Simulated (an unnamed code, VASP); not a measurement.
**Cross-check of CoO between VASP and the unnamed code**

Aim: how closely do two programs agree when they are given the same cell, functional and k mesh? The cell is taken from a series of runs on this material, whose earlier steps may have relaxed, scaled, displaced or heated it; both programs get it as it stands.

Program: the unnamed code. Level of theory: plane waves, with VASP 6.6.1 beside it; single point at r2SCAN. Results are calculated unless marked as measured.

In doubt: on Fe and Co compounds r2SCAN can change the orbital order between nearby geometries, unless the shell is half filled, which bears on forces and vibrations.

### 1. The structure

The structure is cubic, space group Fm-3m (No. 225). The conventional cell has a = 4.209 Å, b = 4.209 Å, c = 4.209 Å, α = 90.00°, β = 90.00°, γ = 90.00°. Nearest to Co lie 6 O at 2.10 Å. O has 6 Co at 2.10 Å nearest. Farther neighbours and most contacts between anions are not listed.

Coordinates:

```cif
data_structure
_symmetry_space_group_name_H-M 'P 1'
_symmetry_Int_Tables_number 1
_cell_length_a 2.9761
_cell_length_b 2.9761
_cell_length_c 2.9761
_cell_angle_alpha 60.000
_cell_angle_beta 60.000
_cell_angle_gamma 60.000
_cell_volume 18.64
loop_
_atom_site_label
_atom_site_type_symbol
_atom_site_fract_x
_atom_site_fract_y
_atom_site_fract_z
_atom_site_occupancy
Co1 Co 0.00000 0.00000 0.00000 1
O2 O 0.50000 0.50000 0.50000 1
```

### 2. The unnamed code: single point, r2SCAN

The unnamed code runs on its default PAW (the set named soft_2) files.

With cell and atoms fixed, the geometry can't cause a difference; cores, projectors, grids and the points listed under the comparison can.

The input, input.yaml:

```yaml
crystal:
  lattice:
    - [0.0, 2.104431548, 2.104431548]
    - [2.104431548, 0.0, 2.104431548]
    - [2.104431548, 2.104431548, 0.0]
  atoms:
    - { symbol: Co, position: [0.0, 0.0, 0.0], spin: 2.689 }
    - { symbol: O, position: [0.5, 0.5, 0.5], spin: 0.294 }
hamiltonian:
  xc: r2scan
  pseudopotentials: { kind: paw }
magnetization:
  spin_polarized: true
kpoints:
  mp_grid: { grid: [9, 9, 9] }
scf:
  occupations: { method: gaussian, width: 0.05 }
  n_extra_bands: 7
output:
  forces: true
  stress: true
  eigenvalues: true
```

Launch:

```sh
$ dft run input.yaml --threads 2 --pin off --max-ram 4608MiB --backend cpu --events-out ev --progress --plain --runs-dir out
```

Numbers of over 12 decimals in the logs are rounded to 6 here.

Log:

```text
scf.n_extra_bands = 7 over 12 filled bands (N_el = 23.0): the run solves 19 bands
Engine: dft, aarch64-unknown-linux-gnu
Pseudopotentials: kind: paw
Pseudopotential: Co, paw, valence charge 17, recommended cutoff 500 eV (meta_gga), Co.paw
Pseudopotential: O, paw, valence charge 6, recommended cutoff 500 eV (meta_gga), O.paw
Functional definition: r2SCAN
  parameter k0 = 0.174
  parameter k1 = 0.065
  parameter a1 = 4.9479
  exchange = r2scan_x(k0 = k0, k1 = k1, a1 = a1)
  correlation = r2scan_c
Crystal: 2 atoms, lattice volume = 18.640 Å³
Basis set: ecut = 500 eV, 459 PW (Γ), exchange–correlation on 96×96×96 points (64 copies of the dense FFT grid, shifted against one another)
Bands: 19, of which v1, the nominal top of the filled ones, is band 12 counted from 1 (11 counted from 0)
Symmetry: 48 space group operations
Space group: Fm-3m (ITA 225), of the structure as read, at distance tolerance 2.7e-5 Å
Magnetic group: BNS 225.116 (UNI 1618), of the structure as read, at distance tolerance 2.7e-5 Å
k-points: 35 of 729
Non-local potential: Co, projectors of the file, l = 0: 3, l = 1: 2, l = 2: 3, l = 3: 1
Non-local potential: O, projectors of the file, l = 0: 2, l = 1: 2, l = 2: 1
PAW form: soft (Blöchl's): semilocal exchange-correlation on the pseudo side does not see the compensation charge
PAW frozen core: Co, regenerated for the run's functional (the file was generated under x = pbe(κ = 0.804, μ = 0.219515), c = pbe(β = 0.066725))
PAW frozen core: O, regenerated for the run's functional (the file was generated under x = pbe(κ = 0.804, μ = 0.219515), c = pbe(β = 0.066725))
PAW one-centre angular grid: Co, 590 points (default); XC on 160 Gauss nodes
PAW one-centre angular grid: O, 302 points (default); XC on 160 Gauss nodes
Initial density: superposition of atomic densities (chi_scale 0.1, normalization cell, long waves kept (reshape's long-wave potential 0.00 eV rms))
Starting moments: Σ|m| = 2.983 μB on 2 of 2 sites
Initial wavefunctions: pseudopotential atomic-orbital guess
Functional: x = r2scan, c = r2scan; τ floored in thin density (d = 2e-4 eV/Å³)
SCF iter   1: F=—  HF=-5697.405106 eV  |F-HF|=—  |Δ(HF+E_count)|=         —  Δρ=1.10e-1 (↑1.10e-1 ↓1.07e-1)  dr2=6.09e0  dr2_τ=1.44e-2  dr2_m=1.05e-1  M=2.793 μB ∫|m|=2.797 μB  β_m=1.00  ethr=3.10e-3  ⟨swp⟩=5.5  Hψ=5672  notcnv=0  defer=14
Mixer restart at iter 1: flushing history
preconditioner: auto → none  [metal: Δε(μ)=0.027 eV  Ē_g=18.394 eV  σ=0.050 eV  W_gap=0.29  n_scr=8 (ndim 8)  ℏωp=33.3 eV  f_vac=0.000  D(μ)=1.98/eV (n_scr^D=26)  sad-step TF]
SCF iter   2: F=—  HF=-5697.651788 eV  |F-HF|=—  |Δ(HF+E_count)|=   2.47e-1  Δρ=5.28e-2 (↑5.28e-2 ↓4.59e-2)  dr2=1.40e0  dr2_τ=3.01e-2  dr2_m=2.93e-2  M=2.860 μB ∫|m|=2.882 μB  β_m=1.00  ethr=3.10e-3  ⟨swp⟩=2.9  Hψ=3305  notcnv=0  defer=107  κ⁻¹=1.0e0(r=1)
SCF iter   3: F=—  HF=-5698.352489 eV  |F-HF|=—  |Δ(HF+E_count)|=   7.01e-1  Δρ=2.18e-2 (↑2.05e-2 ↓2.18e-2)  dr2=9.78e-2  dr2_τ=4.41e-3  dr2_m=5.46e-3  M=2.979 μB ∫|m|=3.017 μB  β_m=1.00  ethr=3.10e-3  ⟨swp⟩=2.8  Hψ=2745  notcnv=0  defer=110  κ⁻¹=3.1e-2(r=2)
SCF iter   4: F=—  HF=-5698.741973 eV  |F-HF|=—  |Δ(HF+E_count)|=         —  Δρ=1.84e-2 (↑1.32e-2 ↓1.84e-2)  dr2=6.50e-2  dr2_τ=2.35e-3  dr2_m=4.52e-3  M=3.000 μB ∫|m|=3.040 μB  β_m=1.00  ethr=4.25e-4  ⟨swp⟩=2.1  Hψ=2559  notcnv=0  defer=113
Mixer restart at iter 4: flushing history
SCF iter   5: F=—  HF=-5698.982558 eV  |F-HF|=—  |Δ(HF+E_count)|=   2.41e-1  Δρ=1.23e-2 (↑9.75e-3 ↓1.23e-2)  dr2=3.85e-2  dr2_τ=1.20e-3  dr2_m=7.66e-4  M=3.000 μB ∫|m|=3.039 μB  β_m=1.00  ethr=2.83e-4  ⟨swp⟩=2.3  Hψ=2179  notcnv=0  defer=113  κ⁻¹=1.0e0(r=1)
SCF iter   6: F=—  HF=-5699.308080 eV  |F-HF|=—  |Δ(HF+E_count)|=   3.26e-1  Δρ=3.58e-3 (↑3.41e-3 ↓3.58e-3)  dr2=6.81e-3  dr2_τ=9.16e-5  dr2_m=5.01e-5  M=3.000 μB ∫|m|=3.034 μB  β_m=1.00  ethr=1.67e-4  ⟨swp⟩=2.9  Hψ=2586  notcnv=0  defer=113  κ⁻¹=4.0e-2(r=2)
SCF iter   7: F=—  HF=-5699.334461 eV  |F-HF|=—  |Δ(HF+E_count)|=   2.64e-2  Δρ=2.23e-3 (↑2.14e-3 ↓2.23e-3)  dr2=2.60e-3  dr2_τ=2.73e-5  dr2_m=9.50e-6  M=3.000 μB ∫|m|=3.032 μB  β_m=1.00  ethr=2.96e-5  ⟨swp⟩=2.5  Hψ=2867  notcnv=0  defer=113  κ⁻¹=1.5e-2(r=3)
SCF iter   8: F=—  HF=-5699.336480 eV  |F-HF|=—  |Δ(HF+E_count)|=   2.02e-3  Δρ=4.63e-4 (↑2.98e-4 ↓4.63e-4)  dr2=3.19e-5  dr2_τ=2.47e-6  dr2_m=4.05e-6  M=3.000 μB ∫|m|=3.032 μB  β_m=1.00  ethr=1.13e-5  ⟨swp⟩=2.0  Hψ=2198  notcnv=0  defer=113  κ⁻¹=1.7e-3(r=4)
[...]
SCF 2 converged in 7 iterations: F = -5699.402383 eV  dr2 = 1.13e-9
[...]
preconditioner: auto → none  [metal: Δε(μ)=0.004 eV  Ē_g=18.852 eV  σ=0.050 eV  W_gap=0.04  n_scr=8 (ndim 8)  ℏωp=33.3 eV  f_vac=0.000  D(μ)=3.37/eV (n_scr^D=58)]
[...]
SCF 3 converged in 2 iterations: F = -5699.402383 eV  dr2 = 1.59e-10
Symmetry: 4 space group operations
k-points: 205 of 729
[...]
SCF 4 converged in 6 iterations: F = -5699.568655 eV  dr2 = 2.65e-8
  greatest PAW one-centre occupation: 1.007 electrons in one spin orbital (limit 2), on the Co atom at site 0 (counted from 0), in its partial waves of l = 1
iter 1 solved again at ethr=1.15e-10 eV; its pass at ethr=3.10e-3 eV (dr2=2.66e-8 eV) is discarded
SCF iter   1: F=-5699.568655 eV  HF=-5699.568655 eV  |F-HF|=3.41e-8  |Δ(HF+E_count)|=         —  Δρ=1.58e-5 (↑1.58e-5 ↓7.85e-6)  dr2=2.65e-8  dr2_τ=2.31e-9  dr2_m=8.32e-9  M=3.000 μB ∫|m|=3.023 μB  β_m=1.20  ethr=1.15e-10  ⟨swp⟩=1.8  Hψ=38075  notcnv=0
preconditioner: auto → none  [insulator: Δε(μ)=0.291 eV  Ē_g=18.879 eV  σ=0.050 eV  W_gap=1.00  n_scr=8 (ndim 8)  ℏωp=33.3 eV  f_vac=0.000  D(μ)=0.00/eV (n_scr^D=0)  ε∞_Penn≈4.1]
SCF iter   2: F=-5699.568655 eV  HF=-5699.568655 eV  |F-HF|=2.81e-9  |Δ(HF+E_count)|=   1.00e-8  Δρ=5.23e-6 (↑4.06e-6 ↓5.23e-6)  dr2=7.01e-9  dr2_τ=4.13e-10  dr2_m=4.33e-10  M=3.000 μB ∫|m|=3.023 μB  ethr=1.15e-10  ⟨swp⟩=5.2  Hψ=28778  notcnv=0
SCF 5 converged in 2 iterations: F = -5699.568655 eV  dr2 = 7.01e-9
Symmetry: 12 space group operations
k-points: 85 of 729
iter 1 solved again at ethr=1.75e-10 eV; its pass at ethr=4.35e-6 eV (dr2=4.03e-8 eV) is discarded
SCF iter   1: F=—  HF=-5699.336569 eV  |F-HF|=—  |Δ(HF+E_count)|=         —  Δρ=5.81e-6 (↑3.67e-6 ↓5.81e-6)  dr2=6.85e-9  dr2_τ=2.89e-10  dr2_m=5.00e-10  M=3.000 μB ∫|m|=3.032 μB  ethr=1.75e-10  ⟨swp⟩=1.1  Hψ=30321  notcnv=0
SCF iter   2: F=—  HF=-5699.367041 eV  |F-HF|=—  |Δ(HF+E_count)|=   3.05e-2  Δρ=1.59e-3 (↑1.59e-3 ↓1.02e-3)  dr2=4.47e-4  dr2_τ=2.67e-5  dr2_m=5.72e-5  M=3.000 μB ∫|m|=3.031 μB  ethr=4.35e-6  ⟨swp⟩=1.0  Hψ=18106  notcnv=0
SCF iter   3: F=—  HF=-5699.367094 eV  |F-HF|=—  |Δ(HF+E_count)|=   5.27e-5  Δρ=3.19e-4 (↑2.76e-4 ↓3.19e-4)  dr2=2.30e-5  dr2_τ=8.09e-7  dr2_m=4.23e-7  M=3.000 μB ∫|m|=3.031 μB  ethr=3.32e-6  ⟨swp⟩=1.0  Hψ=9492  notcnv=0
SCF iter   4: F=—  HF=-5699.367083 eV  |F-HF|=—  |Δ(HF+E_count)|=   1.10e-5  Δρ=4.43e-5 (↑4.25e-5 ↓4.43e-5)  dr2=9.87e-7  dr2_τ=2.50e-8  dr2_m=1.34e-8  M=3.000 μB ∫|m|=3.031 μB  ethr=1.93e-7  ⟨swp⟩=1.0  Hψ=7140  notcnv=0
an SCF from an earlier converged SCF that another search, or another magnetic order, replaced, along what its orbitals showed of its open shells (or to have them read), with 36 of the crystal's symmetry operations given up (85 k-points in place of 35), reached no lower state that the run goes on to. This is no proof of a minimum
Symmetry: 2 space group operations
k-points: 365 of 729
iter 1 solved again at ethr=2.14e-10 eV; its pass at ethr=4.35e-6 eV (dr2=4.93e-8 eV) is discarded
SCF iter   1: F=-5699.568655 eV  HF=-5699.568655 eV  |F-HF|=2.81e-9  |Δ(HF+E_count)|=         —  Δρ=5.23e-6 (↑4.06e-6 ↓5.23e-6)  dr2=7.00e-9  dr2_τ=4.13e-10  dr2_m=4.33e-10  M=3.000 μB ∫|m|=3.023 μB  ethr=2.14e-10  ⟨swp⟩=1.1  Hψ=130067  notcnv=0
an SCF along what the orbitals of the run's state read of its open shells (or to have them read: on a GPU, or by another smearing), with 46 of the crystal's symmetry operations given up (365 k-points in place of 35), reached no lower state that the run goes on to. This is no proof of a minimum
SCF converged after 2 iterations
Stability not told: the lowest value that the SCF's own minimisation read on its close, 1.1e-1 (residual 3.9e-4), is positive but too near zero to vouch for directions that it does not look along: no lower mode is shown, and none is ruled out
Magnetization: 3.0000 μB (13.0000 up, 10.0000 down)
Absolute magnetization: 3.0207 μB (∫|ρ↑−ρ↓|, with the PAW one-centre terms)
Spin contamination: 0.0053 ħ² per cell (⟨S²⟩ above its minimum at these occupations)
Per-site moments (μB) at R_I (Å): [(2.591890, 0.868078), (0.281847, 0.868078)]
Free energy (F): -5699.568655 eV
Harris-Foulkes:  -5699.568655 eV  (|F-HF|=2.81e-9)
Internal energy: -5699.568655 eV  (E = F + TS)
E sigma→0 (E₀):  -5699.568655 eV
Entropy (-TS):   -0.000000 eV (-0.000 meV/atom)
Fermi energy:    14.504319 eV
--- Per-component energies (eV) ---
  E_band       = -318.325528
  E_kinetic    = 620.336729
  E_local      = -3386.129765  (includes V_loc(G=0)·N_el)
  E_nonlocal   = 518.198108
  E_hartree    = 1394.751498
  E_xc         = -227.558550
  E_vxc        = -329.521397  (∫ρ·V_xc dr)
  E_paw        = -1689.576047  (= ΣΔE_a)
  E_vpaw       = -551.271731  (= ΣTr[D̂ρ^β])
  E_aug_tail   = 0.001048  (compensation charges beyond the density's cutoff)
  E_vtau       = 20.560301  (kinetic-family band-sum trace: ∫τ·v_τ [+ j·A + Jᵃ·Aᵃ] dr)
  E_ewald      = -2929.264529
  E_core_change = -0.327147  (= ΣΔE_core)
  E_smearing   = -0.000000  (= −TS)
  E_closure    = 0.000000  (closes the sum)
  Σ components = -5699.568655   (vs F -5699.568655, Δ=0.00e0)
--- Forces (eV/Å), atoms counted from 1 ---
  atom   1  Co     0.00000000     0.00000000    -0.00000000
  atom   2  O      0.00000000     0.00000000     0.00000000
  max |Σ_I F_I| component: 3.16e-30 eV/Å
--- Stress (GPa, compression-positive) ---
        6.181704      -0.689506       0.689506
       -0.688449       6.176584       0.687555
        0.688449       0.687555       6.176584
  P = ⅓ Tr σ = 6.1783 GPa (61.783 kbar)
--- Band table (eV; the first three rows and the last of 410) ---
  k-point 0 ↑: bands = [... 8 lower, 11.0035, 11.0874, 11.0875, 11.2624, 11.2626, 15.9665, 31.9689, 33.1209, ... 3 higher]
  k-point 1 ↑: bands = [... 8 lower, 10.8258, 11.3199, 11.3200, 11.9779, 11.9780, 16.7835, 29.7469, 33.0621, ... 3 higher]
  k-point 2 ↑: bands = [... 8 lower, 10.8953, 11.5502, 11.5503, 12.9946, 12.9948, 18.3267, 27.1781, 31.5141, ... 3 higher]
  k-point 204 ↓: bands = [... 8 lower, 13.5213, 14.1509, 15.6063, 16.5994, 17.3883, 23.5388, 25.6128, 26.7866, ... 3 higher]
```

Run time: 98 s. Hardware: 2 threads of Arm Neoverse V1, shared host; peak memory 0.81 GiB.

Reading the cycles: dr2 is the Hartree energy of the density residual (eV), the measure of convergence; HF is the Harris–Foulkes estimate of the energy, which meets the free energy F at convergence.

The run ends at a pressure of 6.18 GPa.

[end of part 1 of 2]

[Lines on the potential files, build, host, timing and source positions are cut from VASP's logs without a mark.]

[Logs are printed without paths, hosts, clocks, repeated set-up lines and the standing remarks that a program may print on its own settings, such as how far it seeks lower states.]

[Hosts, paths, dates, database ids (printed as entryN), source tags and the programs' standing remarks are cut or masked in the printed files.]
